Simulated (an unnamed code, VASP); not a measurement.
**C (amorphous carbon) in two plane-wave programs**

One calculation is typed for both programs; each brings its own data sets. How far apart do they land? Of the first pair: The structure shown is the start of the unnamed-code relaxation below; VASP solves that cell, so the two are compared at the walk's first step.

Main program and level: unnamed code; plane waves, with VASP 6.6.1 beside it; revPBE.

### Step 1. The starting structure

The cell holds 160 atoms: 160 C. Cell: a = 10.897 Å, b = 11.158 Å, c = 11.074 Å, α = 88.7°, β = 90.3°, γ = 85.9°. As first built, before any earlier steps moved the atoms or strained the cell (in the runner's words): 160 atoms (160 C) placed at random at 2.49 g/cm^3, melted at 5500 K for 10 ps at fixed volume with the LCBOP (Los and Fasolino, Phys. Rev. B 68, 024107 (2003)). Quenched from 5500 K to 700 K at 500 K/ps and fixed volume, held 5 ps.

### Step 2. The unnamed code: relaxation, revPBE

The unnamed code runs on its default PAW (the set named soft_2) files.

The two programs are compared at the cell with which this relaxation starts, whose forces are those of its first step.

File input.yaml:

```yaml
crystal:
  lattice:
    - [10.8901, 0.39066, -0.02661]
    - [0.39066, 11.15074, 0.12748]
    - [-0.02661, 0.12748, 11.07367]
  atoms:
    - { symbol: C, position: [0.69902, 0.6327, 0.1905] }
    - { symbol: C, position: [0.82086, 0.07818, 0.80726] }
    - { symbol: C, position: [0.17544, 0.1261, 0.89708] }
    - { symbol: C, position: [0.62093, 0.26778, 0.46602] }
    - { symbol: C, position: [0.17744, 0.24583, 0.68747] }
    - { symbol: C, position: [0.3723, 0.84636, 0.04077] }
    - { symbol: C, position: [0.5885, 0.62301, 0.63386] }
    - { symbol: C, position: [0.23325, 0.74207, 0.26349] }
    - { symbol: C, position: [0.43021, 0.65866, 0.30905] }
    - { symbol: C, position: [0.1681, 0.08122, 0.12777] }
    - { symbol: C, position: [0.46798, 0.59299, 0.67336] }
    - { symbol: C, position: [0.59852, 0.1162, 0.96866] }
    - { symbol: C, position: [0.74268, 0.98241, 0.56169] }
    - { symbol: C, position: [0.62683, 0.7982, 0.49262] }
    - { symbol: C, position: [0.66102, 0.89022, 0.0454] }
    - { symbol: C, position: [0.95018, 0.55416, 0.76053] }
    - { symbol: C, position: [0.95074, 0.0837, 0.56292] }
    - { symbol: C, position: [0.80907, 0.09445, 0.38213] }
    - { symbol: C, position: [0.78633, 0.33658, 0.78926] }
    - { symbol: C, position: [0.12579, 0.44358, 0.57144] }
    - { symbol: C, position: [0.4021, 0.79072, 0.56599] }
    - { symbol: C, position: [0.91261, 0.98338, 0.76684] }
    - { symbol: C, position: [0.47576, 0.7549, 0.98338] }
    - { symbol: C, position: [0.47859, 0.98733, 0.75357] }
    - { symbol: C, position: [0.13717, 0.18373, 0.47417] }
    - { symbol: C, position: [0.50917, 0.35766, 0.01293] }
    - { symbol: C, position: [0.18453, 0.28977, 0.26069] }
    - { symbol: C, position: [0.34046, 0.01019, 0.76395] }
    - { symbol: C, position: [0.55867, 0.29302, 0.12489] }
    - { symbol: C, position: [0.53674, 0.04051, 0.65657] }
[... 124 atom lines left out ...]
    - { symbol: C, position: [0.37811, 0.29937, 0.96798] }
    - { symbol: C, position: [0.6733, 0.35677, 0.85066] }
    - { symbol: C, position: [0.245, 0.83925, 0.0002] }
    - { symbol: C, position: [0.19926, 0.16221, 0.34712] }
    - { symbol: C, position: [0.8047, 0.31118, 0.56821] }
    - { symbol: C, position: [0.2566, 0.96102, 0.67559] }
kpoints:
  mp_grid: { grid: [1, 1, 1] }
hamiltonian:
  xc: revpbe
scf:
  occupations: { method: gaussian, width: 0.05 }
output:
  forces: true
  eigenvalues: true
  stress: true
relax:
  f_tol: 0.05
  max_steps: 70
```

The run is started by

```bash
dft run input.yaml --threads 4 --pin off --max-ram 8192MiB --backend cpu --events-out ev --progress --plain --runs-dir out
```

Numbers of over 12 decimals in the logs are rounded to 6 here.

What it wrote:

```text
Warning: output.stress: scf.convergence.dr2_threshold = 1e-7 eV (the SCF's general default) is looser than the 1.08e-8 eV advised for a printed stress (1e-10 eV for each atom of the cell: 160, of which 108 are counted). What an SCF threshold leaves in a stress goes as its square root, and in the free energy as the threshold itself, and one threshold admits the most on a small cell: [figures from the program's tests c [...]
Engine: dft, aarch64-unknown-linux-gnu
Pseudopotentials: kind: paw
Pseudopotential: C, paw, valence charge 4, recommended cutoff 420 eV (normal), C.paw
Functional definition: revPBE
  parameter kappa = 1.245
  parameter beta = 0.066725
  exchange = pbe_x(kappa = kappa, mu = beta*pi^2/3)
  correlation = pbe_c(beta = beta)
Crystal: 160 atoms, lattice volume = 1342.828 Å³
Basis set: ecut = 420 eV, 26223 PW (Γ), exchange–correlation on 150×150×150 points (8 copies of the dense FFT grid, shifted against one another)
Bands: 480, of which v1, the nominal top of the filled ones, is band 320 counted from 1 (319 counted from 0)
Symmetry: 1 space group operations
Space group: P1 (ITA 1), of the structure as read, at distance tolerance 1.1e-4 Å
k-points: 1
Non-local potential: C, projectors of the file, l = 0: 2, l = 1: 2, l = 2: 1
PAW form: soft (Blöchl's): semilocal exchange-correlation on the pseudo side does not see the compensation charge
PAW frozen core: C, regenerated for the run's functional, and the local potential with it (the file was generated under x = pbe(κ = 0.804, μ = 0.219515), c = pbe(β = 0.066725))
PAW one-centre angular grid: C, 110 points (default); XC on 64 Gauss nodes
Initial density: superposition of atomic densities (neutral atoms: chi_scale 0, normalization atom), corrected by the library's trained network
Initial wavefunctions: pseudopotential atomic-orbital guess
Functional: x = revpbe(κ = 1.245, μ = 0.219515), c = pbe(β = 0.066725)
SCF iter   1: F=—  HF=-40159.265295 eV  |F-HF|=—  |Δ(HF+E_count)|=         —  Δρ=1.40e-2  dr2=4.25e0  ethr=1.77e-3  ⟨swp⟩=5.0  Hψ=1931  notcnv=0  defer=123
preconditioner: auto → Resta (q_TF=auto, 2.411 Å⁻¹)  ε∞=4.3  [insulator: Δε(μ)=0.258 eV  Ē_g=14.128 eV  σ=0.050 eV  W_gap=1.00  n_scr=318 (ndim 8)  ℏωp=25.6 eV  f_vac=0.014  D(μ)=0.06/eV (n_scr^D=0)  ε∞_Penn≈4.3]
SCF iter   2: F=—  HF=-40158.926242 eV  |F-HF|=—  |Δ(HF+E_count)|=   3.39e-1  Δρ=8.92e-3  dr2=2.77e0  ethr=6.64e-4  ⟨swp⟩=2.0  Hψ=563  notcnv=0  defer=148
SCF iter   3: F=—  HF=-40158.803036 eV  |F-HF|=—  |Δ(HF+E_count)|=   1.23e-1  Δρ=5.73e-3  dr2=1.02e0  ethr=4.32e-4  ⟨swp⟩=2.0  Hψ=392  notcnv=0  defer=148
SCF iter   4: F=—  HF=-40158.759875 eV  |F-HF|=—  |Δ(HF+E_count)|=   4.32e-2  Δρ=3.03e-3  dr2=1.80e-1  ethr=1.59e-4  ⟨swp⟩=2.0  Hψ=349  notcnv=0  defer=148
SCF iter   5: F=—  HF=-40158.752706 eV  |F-HF|=—  |Δ(HF+E_count)|=   7.17e-3  Δρ=1.34e-3  dr2=6.08e-2  ethr=2.81e-5  ⟨swp⟩=2.0  Hψ=544  notcnv=0  defer=148
SCF iter   6: F=—  HF=-40158.749610 eV  |F-HF|=—  |Δ(HF+E_count)|=   3.10e-3  Δρ=4.90e-4  dr2=4.42e-3  ethr=9.51e-6  ⟨swp⟩=1.0  Hψ=480  notcnv=0  defer=148
SCF iter   7: F=—  HF=-40158.751023 eV  |F-HF|=—  |Δ(HF+E_count)|=   1.41e-3  Δρ=2.99e-4  dr2=1.74e-3  ethr=6.91e-7  ⟨swp⟩=3.0  Hψ=617  notcnv=0  defer=148
SCF iter   8: F=—  HF=-40158.751811 eV  |F-HF|=—  |Δ(HF+E_count)|=   7.88e-4  Δρ=1.85e-4  dr2=1.14e-3  ethr=2.72e-7  ⟨swp⟩=3.0  Hψ=666  notcnv=0  defer=148
SCF iter   9: F=—  HF=-40158.752055 eV  |F-HF|=—  |Δ(HF+E_count)|=   2.44e-4  Δρ=6.99e-5  dr2=1.12e-4  ethr=1.78e-7  ⟨swp⟩=2.0  Hψ=378  notcnv=0  defer=148
SCF iter  10: F=-40158.752152 eV  HF=-40158.752129 eV  |F-HF|=2.25e-5  |Δ(HF+E_count)|=   7.44e-5  Δρ=3.58e-5  dr2=2.24e-5  ethr=9.77e-9  ⟨swp⟩=18.0  Hψ=2868  notcnv=0
SCF 1 converged in 10 iterations: F = -40158.752152 eV  dr2 = 2.24e-5
  greatest PAW one-centre occupation: 0.693 electrons in one spin orbital (limit 2), on the C atom at site 147 (counted from 0), in its partial waves of l = 0
[...]
- { symbol: C, position: [0.599140, 0.988031, 0.957583] }
    - { symbol: C, position: [0.866299, 0.758199, 0.074043] }
    - { symbol: C, position: [0.296895, 0.117559, 0.138866] }
    - { symbol: C, position: [0.909977, 0.628269, 0.065978] }
    - { symbol: C, position: [0.509867, 0.550529, 0.338166] }
    - { symbol: C, position: [0.267412, 0.605320, 0.021357] }
    - { symbol: C, position: [0.309823, 0.101562, 0.859631] }
    - { symbol: C, position: [0.501865, 0.776322, 0.469173] }
    - { symbol: C, position: [0.102992, 0.093731, 0.00803468] }
    - { symbol: C, position: [0.901313, 0.397334, 0.066494] }
    - { symbol: C, position: [0.343915, 0.140696, 0.517865] }
    - { symbol: C, position: [0.042147, 0.722972, 0.650984] }
    - { symbol: C, position: [0.211378, 0.818629, 0.873973] }
    - { symbol: C, position: [0.480736, 0.774571, 0.333559] }
    - { symbol: C, position: [0.289535, 0.606471, 0.889771] }
    - { symbol: C, position: [0.922318, 0.614337, 0.441004] }
    - { symbol: C, position: [0.052586, 0.306297, 0.207914] }
    - { symbol: C, position: [0.777334, 0.184184, 0.092256] }
    - { symbol: C, position: [0.260064, 0.712520, 0.822312] }
    - { symbol: C, position: [0.130860, 0.083834, 0.251239] }
    - { symbol: C, position: [0.123870, 0.962608, 0.711121] }
    - { symbol: C, position: [0.209014, 0.434326, 0.795695] }
    - { symbol: C, position: [0.038483, 0.559013, 0.248647] }
    - { symbol: C, position: [0.227175, 0.728560, 0.396443] }
[...]
- { symbol: C, position: [0.902297, 0.775015, 0.828774] }
    - { symbol: C, position: [0.016679, 0.047015, 0.305092] }
    - { symbol: C, position: [0.376260, 0.297545, 0.969234] }
    - { symbol: C, position: [0.673728, 0.356024, 0.851211] }
    - { symbol: C, position: [0.246366, 0.838048, -0.000467766] }
    - { symbol: C, position: [0.198533, 0.163177, 0.347193] }
    - { symbol: C, position: [0.804082, 0.309761, 0.568938] }
    - { symbol: C, position: [0.257735, 0.960049, 0.675195] }
```

It took 3 min on 4 threads of Arm Neoverse V1, shared host; peak memory 1.9 GiB.

In the SCF lines HF is the Harris–Foulkes energy and dr2 the Hartree energy of the density residual, in eV; the loop may stop once dr2 is under the threshold and the program's other checks hold. Hψ counts applications of the Hamiltonian.

### Step 3. VASP: single point, revPBE, start cell, pair 1

The same cell, functional, mesh and smearing now go to VASP, with its own data sets.

Lines of VASP's logs that name or quote its potential files are left out.

File INCAR:

```
SYSTEM = C
PREC = Accurate
ENCUT = 520
EDIFF = 1E-06
NELM = 120
ISMEAR = 0
SIGMA = 0.05
LREAL = Auto
ALGO = Normal
GGA = RE
NBANDS = 432
LORBIT = 11
LWAVE = .FALSE.
LCHARG = .FALSE.
ISIF = 2
LASPH = .TRUE.
GGA_COMPAT = .FALSE.
EFERMI = MIDGAP
```

File POSCAR:

```
C
1.0
   10.8901000000      0.3906600000     -0.0266100000
    0.3906600000     11.1507400000      0.1274800000
   -0.0266100000      0.1274800000     11.0736700000
C
160
Direct
    0.6990202075      0.6326966375      0.1905009595
    0.8208591112      0.0781843316      0.8072640888
    0.1754446147      0.1260993220      0.8970823078
    0.6209300984      0.2677776377      0.4660231573
    0.1774418140      0.2458260416      0.6874671020
    0.3722964220      0.8463618442      0.0407735285
    0.5884962390      0.6230074227      0.6338584136
    0.2332500024      0.7420663355      0.2634906193
    0.4302083480      0.6586592033      0.3090467721
    0.1681041916      0.0812179168      0.1277733211
    0.4679811915      0.5929865300      0.6733593340
    0.5985236160      0.1161982140      0.9686593302
    0.7426800021      0.9824066293      0.5616860099
    0.6268338954      0.7982000934      0.4926212811
    0.6610164976      0.8902171660      0.0453964011
    0.9501796160      0.5541561073      0.7605283938
    0.9507425088      0.0837004040      0.5629235051
    0.8090715166      0.0944523957      0.3821306398
    0.7863302041      0.3365783109      0.7892611251
    0.1257856277      0.4435771844      0.5714365640
    0.4021043569      0.7907243258      0.5659910815
    0.9126121976      0.9833806787      0.7668391095
    0.4757586271      0.7548986753      0.9833799864
    0.4785944914      0.9873306476      0.7535686442
    0.1371741684      0.1837334608      0.4741723262
    0.5091708753      0.3576569185      0.0129275058
    0.1845285455      0.2897726612      0.2606877472
    0.3404604755      0.0101882935      0.7639527681
    0.5586680370      0.2930235596      0.1248918844
    0.5367393857      0.0405101447      0.6565680937
[... 124 atom lines left out ...]
    0.3781054614      0.2993694726      0.9679806032
    0.6732960274      0.3567680666      0.8506606766
    0.2449971788      0.8392504632      0.0002015344
    0.1992604689      0.1622139599      0.3471227954
    0.8046991249      0.3111812429      0.5682076185
    0.2566040365      0.9610242333      0.6755860401
```

File KPOINTS:

```
Automatic mesh
0
Gamma
1 1 1
0 0 0
```

PAW data sets: C (PBE family, release 64).

The run is started by

```bash
export OMP_NUM_THREADS=3
mpirun -np 1 vasp_gam
```

What it wrote:

```text
[banner, memory and clock lines left out]
running    1 mpi-ranks, on    1 nodes
[...]
Offloading initialized ...    1 GPUs detected
[...]
|                                                                             |
|               ----> ADVICE to this user running VASP <----                  |
|                                                                             |
|     You enforced a specific xc type in the INCAR file but a different       |
|     [... a line on the potential file left out ...]
|     I HOPE YOU KNOW WHAT YOU ARE DOING!                                     |
|                                                                             |

 LDA part: xc-table for (Slater+PW92), standard interpolation
 POSCAR, INCAR and KPOINTS ok, starting setup
[...]
entering main loop
       N       E                     dE             d eps       ncg     rms          rms(c)
DAV:   1     0.440454574584E+04    0.44045E+04   -0.37438E+05   872   0.148E+03
DAV:   2    -0.914811708476E+03   -0.53194E+04   -0.49926E+04  1112   0.335E+02
DAV:   3    -0.132649269847E+04   -0.41168E+03   -0.39723E+03  1024   0.918E+01
DAV:   4    -0.133868337733E+04   -0.12191E+02   -0.12076E+02  1032   0.166E+01
[...]
DAV:  18    -0.127584250757E+04   -0.12638E-04   -0.17039E-05   960   0.676E-03    0.559E-03
DAV:  19    -0.127584251127E+04   -0.36957E-05   -0.63207E-06   928   0.400E-03    0.229E-03
DAV:  20    -0.127584251181E+04   -0.53691E-06   -0.94549E-07   560   0.171E-03
   1 F= -.12758425E+04 E0= -.12758422E+04  d E =-.529744E-03
```

OUTCAR, selected parts (step 3):

```text
  FREE ENERGIE OF THE ION-ELECTRON SYSTEM (eV)
  ---------------------------------------------------
  free  energy   TOTEN  =     -1275.8425118071 eV

  energy  without entropy=    -1275.8419820630  energy(sigma->0) =    -1275.84224694
```

The run ends at a pressure of -7.48 GPa, with forces up to 0.45 eV/Å.

### Step 4. Differences

Known differences besides the potentials themselves: the cutoff is 420 eV in the unnamed code and 520 eV in VASP (PREC = Accurate, projectors in real space); the unnamed code makes its cores anew for this functional, VASP keeps those of its PBE data sets. Total energies have different zeros and are not compared.

Forces on 8 of the 160 atoms, those with the largest forces and the largest differences (eV/Å; atoms numbered as in POSCAR):

| atom | unnamed code x, y, z | VASP x, y, z |
| --- | --- | --- |
| C1 | 0.166, -0.429, -0.136 | 0.159, -0.398, -0.128 |
| C2 | 0.338, 0.100, -0.270 | 0.318, 0.095, -0.258 |
| C25 | 0.194, -0.014, 0.328 | 0.163, -0.009, 0.277 |
| C48 | 0.093, 0.079, 0.256 | 0.094, 0.059, 0.212 |
| C83 | -0.153, -0.001, -0.379 | -0.139, 0.009, -0.325 |
| C94 | 0.200, -0.288, 0.205 | 0.193, -0.262, 0.179 |
| C104 | -0.153, -0.307, -0.172 | -0.156, -0.276, -0.152 |
| C128 | -0.041, -0.021, -0.370 | -0.040, -0.021, -0.339 |

The forces differ by 16 meV/Å r.m.s., which is 13.7 % of the r.m.s. force of 0.116 eV/Å (both taken over all components).

### Step 5. The unnamed code: relaxation, revPBE

This run makes the geometry at which the two programs are then compared.

The structure compared here is the end of the unnamed-code relaxation.

This is the run of step 2 again, met here at its other cell.

### Step 6. VASP: single point, revPBE, relaxed atoms in a fixed cell, pair 2

The same cell, functional, mesh and smearing now go to VASP, with its own data sets.

Changes to INCAR since step 3:

```diff
@@ -2,3 +2,3 @@
 PREC = Accurate
-ENCUT = 520
+ENCUT = 600
 EDIFF = 1E-06
```

File POSCAR:

```
C
1.0
   10.8901000000      0.3906600000     -0.0266100000
    0.3906600000     11.1507400000      0.1274800000
   -0.0266100000      0.1274800000     11.0736700000
C
160
Direct
    0.7006100000      0.6272200000      0.1898300000
    0.8257500000      0.0776300000      0.8027100000
    0.1755900000      0.1275300000      0.8959400000
    0.6200500000      0.2669800000      0.4661600000
    0.1765500000      0.2469000000      0.6870900000
    0.3726700000      0.8477600000      0.0408200000
    0.5863500000      0.6251600000      0.6362400000
    0.2341000000      0.7405800000      0.2642500000
    0.4333000000      0.6590100000      0.3074700000
    0.1667800000      0.0833800000      0.1275900000
    0.4662000000      0.5939100000      0.6746300000
    0.5988200000      0.1181000000      0.9688200000
    0.7427000000      0.9810700000      0.5616600000
    0.6261600000      0.7966300000      0.4949900000
    0.6629400000      0.8921000000      0.0435700000
    0.9490000000      0.5536100000      0.7606300000
    0.9512900000      0.0827800000      0.5617400000
    0.8095700000      0.0925800000      0.3820700000
    0.7858600000      0.3350100000      0.7899300000
    0.1236400000      0.4440000000      0.5729200000
    0.4001600000      0.7881700000      0.5638900000
    0.9149700000      0.9817800000      0.7629100000
    0.4778600000      0.7576900000      0.9838400000
    0.4794500000      0.9896100000      0.7528900000
    0.1366200000      0.1845400000      0.4745100000
    0.5108600000      0.3557400000      0.0139600000
    0.1838600000      0.2902800000      0.2607700000
    0.3412400000      0.0113300000      0.7624800000
    0.5595000000      0.2930700000      0.1259400000
    0.5370300000      0.0427400000      0.6562800000
[... 124 atom lines left out ...]
    0.3762600000      0.2975500000      0.9692300000
    0.6737300000      0.3560200000      0.8512100000
    0.2463700000      0.8380500000      0.9995300000
    0.1985300000      0.1631800000      0.3471900000
    0.8040800000      0.3097600000      0.5689400000
    0.2577400000      0.9600500000      0.6752000000
```

KPOINTS is that of step 3.

What it wrote:

```text
[banner, memory and clock lines left out]
running    1 mpi-ranks, on    1 nodes
[...]
Offloading initialized ...    1 GPUs detected
[...]
[... a notice as in an earlier step ...]

 LDA part: xc-table for (Slater+PW92), standard interpolation
 POSCAR, INCAR and KPOINTS ok, starting setup
[...]
entering main loop
       N       E                     dE             d eps       ncg     rms          rms(c)
DAV:   1     0.477108467474E+04    0.47711E+04   -0.40538E+05   872   0.166E+03
DAV:   2    -0.884600605922E+03   -0.56557E+04   -0.53272E+04  1112   0.353E+02
DAV:   3    -0.132801475598E+04   -0.44341E+03   -0.42664E+03  1032   0.960E+01
DAV:   4    -0.134128439581E+04   -0.13270E+02   -0.13118E+02  1016   0.175E+01
[...]
DAV:  19    -0.127638797153E+04   -0.60106E-05   -0.87818E-06   992   0.484E-03    0.342E-03
DAV:  20    -0.127638797299E+04   -0.14617E-05   -0.26365E-06   728   0.264E-03    0.137E-03
DAV:  21    -0.127638797326E+04   -0.27481E-06   -0.40000E-07   528   0.115E-03
   1 F= -.12763880E+04 E0= -.12763875E+04  d E =-.934856E-03
```

OUTCAR, selected parts (step 6):

```text
  FREE ENERGIE OF THE ION-ELECTRON SYSTEM (eV)
  ---------------------------------------------------
  free  energy   TOTEN  =     -1276.3879732619 eV

  energy  without entropy=    -1276.3870384056  energy(sigma->0) =    -1276.38750583
```

The run ends at a pressure of -5.94 GPa, with forces up to 0.063 eV/Å.

### Step 7. Side by side

What differs besides the data sets and the points named for the pairs above, as far as they apply: the cutoff is 420 eV in the unnamed code and 600 eV in VASP (PREC = Accurate, projectors in real space). Total energies have different zeros and are not compared.

The two programs side by side:

| quantity | unnamed code | VASP | difference |
| --- | --- | --- | --- |
| pressure (GPa) | -5.85 | -5.94 | +0.10 |
| gap on the k mesh (eV) | 0.203 | 0.203 | 0.000 |

The largest component of a force difference here is 56 meV/Å. A gap on the mesh is an upper bound, since the band edges may lie between its points.

### Step 8. Results

- r.m.s. force difference (single point, revPBE, start cell, pair 1): 16 meV/Å
- r.m.s. force difference (single point, revPBE, relaxed atoms in a fixed cell, pair 2): 17 meV/Å

**Reading.** The r.m.s. force difference is 17 meV/Å (single point, revPBE, relaxed atoms in a fixed cell, pair 2), beyond the 12 meV/Å picked in this series as the mark of a large difference. What causes the difference of the single point, revPBE, start cell, pair 1 pair stays open here. What causes the difference of the single point, revPBE, relaxed atoms in a fixed cell, pair 2 pair stays open here. How closely two codes agree says nothing of how well the functional describes the real material.

[Lines on the potential files, build, host, timing and source positions are cut from VASP's logs without a mark.]

[Logs are printed without paths, hosts, clocks, repeated set-up lines and the standing remarks that a program may print on its own settings, such as how far it seeks lower states.]

[Hosts, paths, dates, database ids (printed as entryN), source tags and the programs' standing remarks are cut or masked in the printed files.]

[VASP runs that did not converge can be left out without a line of their own.]
